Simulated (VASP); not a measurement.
## Mg3Fe: density of states with revPBE+D2+U

The system is Mg3Fe.

```xyz
4
Lattice="2.9334 0.0000 0.0000 0.0000 4.6696 0.0000 0.0000 0.0000 5.1488" Properties=species:S:1:pos:R:3 pbc="T T T"
Fe    0.0000    0.0000    0.8177
Mg    0.0000    2.3348    4.4169
Mg    1.4667    2.3348    1.6485
Mg    1.4667    0.0000    3.4146
```

The cell comes from a database or a generator and needn't be the stable form of this composition.

```
Program                : VASP 6.6.1
Task                   : density of states
Functional             : revPBE
Dispersion             : D2
Potentials or basis    : VASP PAW PBE potentials, release 64 (Fe, Mg)
Cutoff                 : 450 eV
k mesh                 : 9 × 6 × 5
Occupations            : gaussian, width 0.05 eV
Spin                   : collinear spin, ferromagnetic start
Starting moments       : [3.0, 0.0, 0.0, 0.0] μB
Hubbard terms          : Fe d U = 7 eV
Further INCAR settings : ALGO = Normal; EDIFF = 1.00e-07
```

| Property | Result |
| --- | --- |
| Pressure | 10.5 GPa |
| Largest force | 1.314 eV/Å |
| Band gap on the k mesh | none (metal or under the smearing width) |
| Net moment | 3.47 μB per cell |
| Site moments | Fe +3.62; Mg +0.00, -0.02 μB |
| Valence electrons inside the program's atomic spheres | Fe 6.80; Mg 0.42, 0.41, 0.40 |
| Dispersion energy per atom | -0.678 eV |

Forces on the atoms (eV/Å):
```
Fe   0.000  0.000  0.219
Mg   0.000  0.000 -1.314
Mg   0.000  0.000  1.241
Mg   0.000  0.000 -0.146
```

Stress tensor (GPa, compression positive):
```
 9.20  0.00  0.00
 0.00 12.03  0.00
 0.00  0.00 10.31
```

Levels at points of the mesh, in eV from the Fermi level:
Spin up:
```tsv
k point	band 7	band 8	band 9	band 10	band 11	band 12
(0.00, 0.00, 0.00)	-2.52	-2.26	-1.71	-0.32	3.32	4.21
(0.00, 0.50, 0.00)	-6.05	-1.36	-1.27	-0.05	0.22	6.49
```
Spin down:
| k point | band 3 | band 4 | band 5 | band 6 | band 7 | band 8 |
| --- | --- | --- | --- | --- | --- | --- |
| (0.00, 0.00, 0.00) | -2.54 | -2.39 | -1.75 | 0.05 | 1.19 | 1.24 |
| (0.00, 0.50, 0.00) | -4.20 | -1.40 | -1.31 | -0.97 | -0.79 | 1.70 |

States per cell in windows of 1 eV (zero at the Fermi level; states under -8 eV left out):
| from (eV) | up | down | Fe1_d_up | Fe1_d_down | Fe1_p_up | Fe1_p_down | Fe1_s_up | Fe1_s_down |
| --- | --- | --- | --- | --- | --- | --- | --- | --- |
| -8.0 | 3.53 | 0.14 | 3.13 | 0.00 | 0.00 | 0.00 | 0.03 | 0.02 |
| -7.0 | 1.24 | 0.33 | 0.89 | 0.00 | 0.01 | 0.01 | 0.04 | 0.03 |
| -6.0 | 0.39 | 0.46 | 0.04 | 0.03 | 0.01 | 0.01 | 0.04 | 0.03 |
| -5.0 | 0.43 | 1.12 | 0.02 | 0.62 | 0.02 | 0.01 | 0.03 | 0.03 |
| -4.0 | 0.52 | 0.74 | 0.02 | 0.22 | 0.03 | 0.02 | 0.03 | 0.03 |
| -3.0 | 0.67 | 0.76 | 0.02 | 0.06 | 0.04 | 0.04 | 0.03 | 0.03 |
| -2.0 | 0.66 | 0.77 | 0.02 | 0.07 | 0.05 | 0.04 | 0.02 | 0.02 |
| -1.0 | 0.59 | 0.89 | 0.02 | 0.19 | 0.05 | 0.04 | 0.02 | 0.01 |
| 0.0 | 0.63 | 1.25 | 0.03 | 0.49 | 0.04 | 0.03 | 0.02 | 0.02 |
| 1.0 | 0.82 | 1.68 | 0.04 | 0.88 | 0.05 | 0.03 | 0.03 | 0.02 |
| 2.0 | 0.87 | 1.28 | 0.04 | 0.69 | 0.05 | 0.02 | 0.02 | 0.02 |
| 3.0 | 0.78 | 1.65 | 0.04 | 0.75 | 0.04 | 0.04 | 0.02 | 0.04 |
| 4.0 | 0.73 | 1.12 | 0.04 | 0.22 | 0.04 | 0.05 | 0.02 | 0.02 |
| 5.0 | 0.20 | 0.41 | 0.01 | 0.05 | 0.02 | 0.03 | 0.00 | 0.01 |
| 6.0 | 0.21 | 0.27 | 0.01 | 0.02 | 0.01 | 0.01 | 0.00 | 0.00 |
| 7.0 | 0.06 | 0.11 | 0.00 | 0.01 | 0.00 | 0.00 | 0.00 | 0.00 |

Eigenvalues of the final occupation matrices:
```csv
site,spin,trace,eigenvalues
site 1 d,1,4.78,0.95 0.96 0.96 0.96 0.96
site 1 d,2,1.21,0.04 0.05 0.09 0.13 0.91
```

Wall time 4.3 min on 1 thread of Intel(R) Xeon(R) Platinum 8375C CPU @ 2.90GHz (Ice Lake), on a shared host, peak memory 0.23 GiB.

Caveat: atom-pairwise D2, TS and ULG terms overbind metals; the PAW data sets were made with another functional, which shifts forces and pressure a little; pairwise dispersion overbinds metals, which lowers pressure and volume; the U is typed as a test and isn't derived for this compound. The state reached can hang on the start; a lower one may exist.
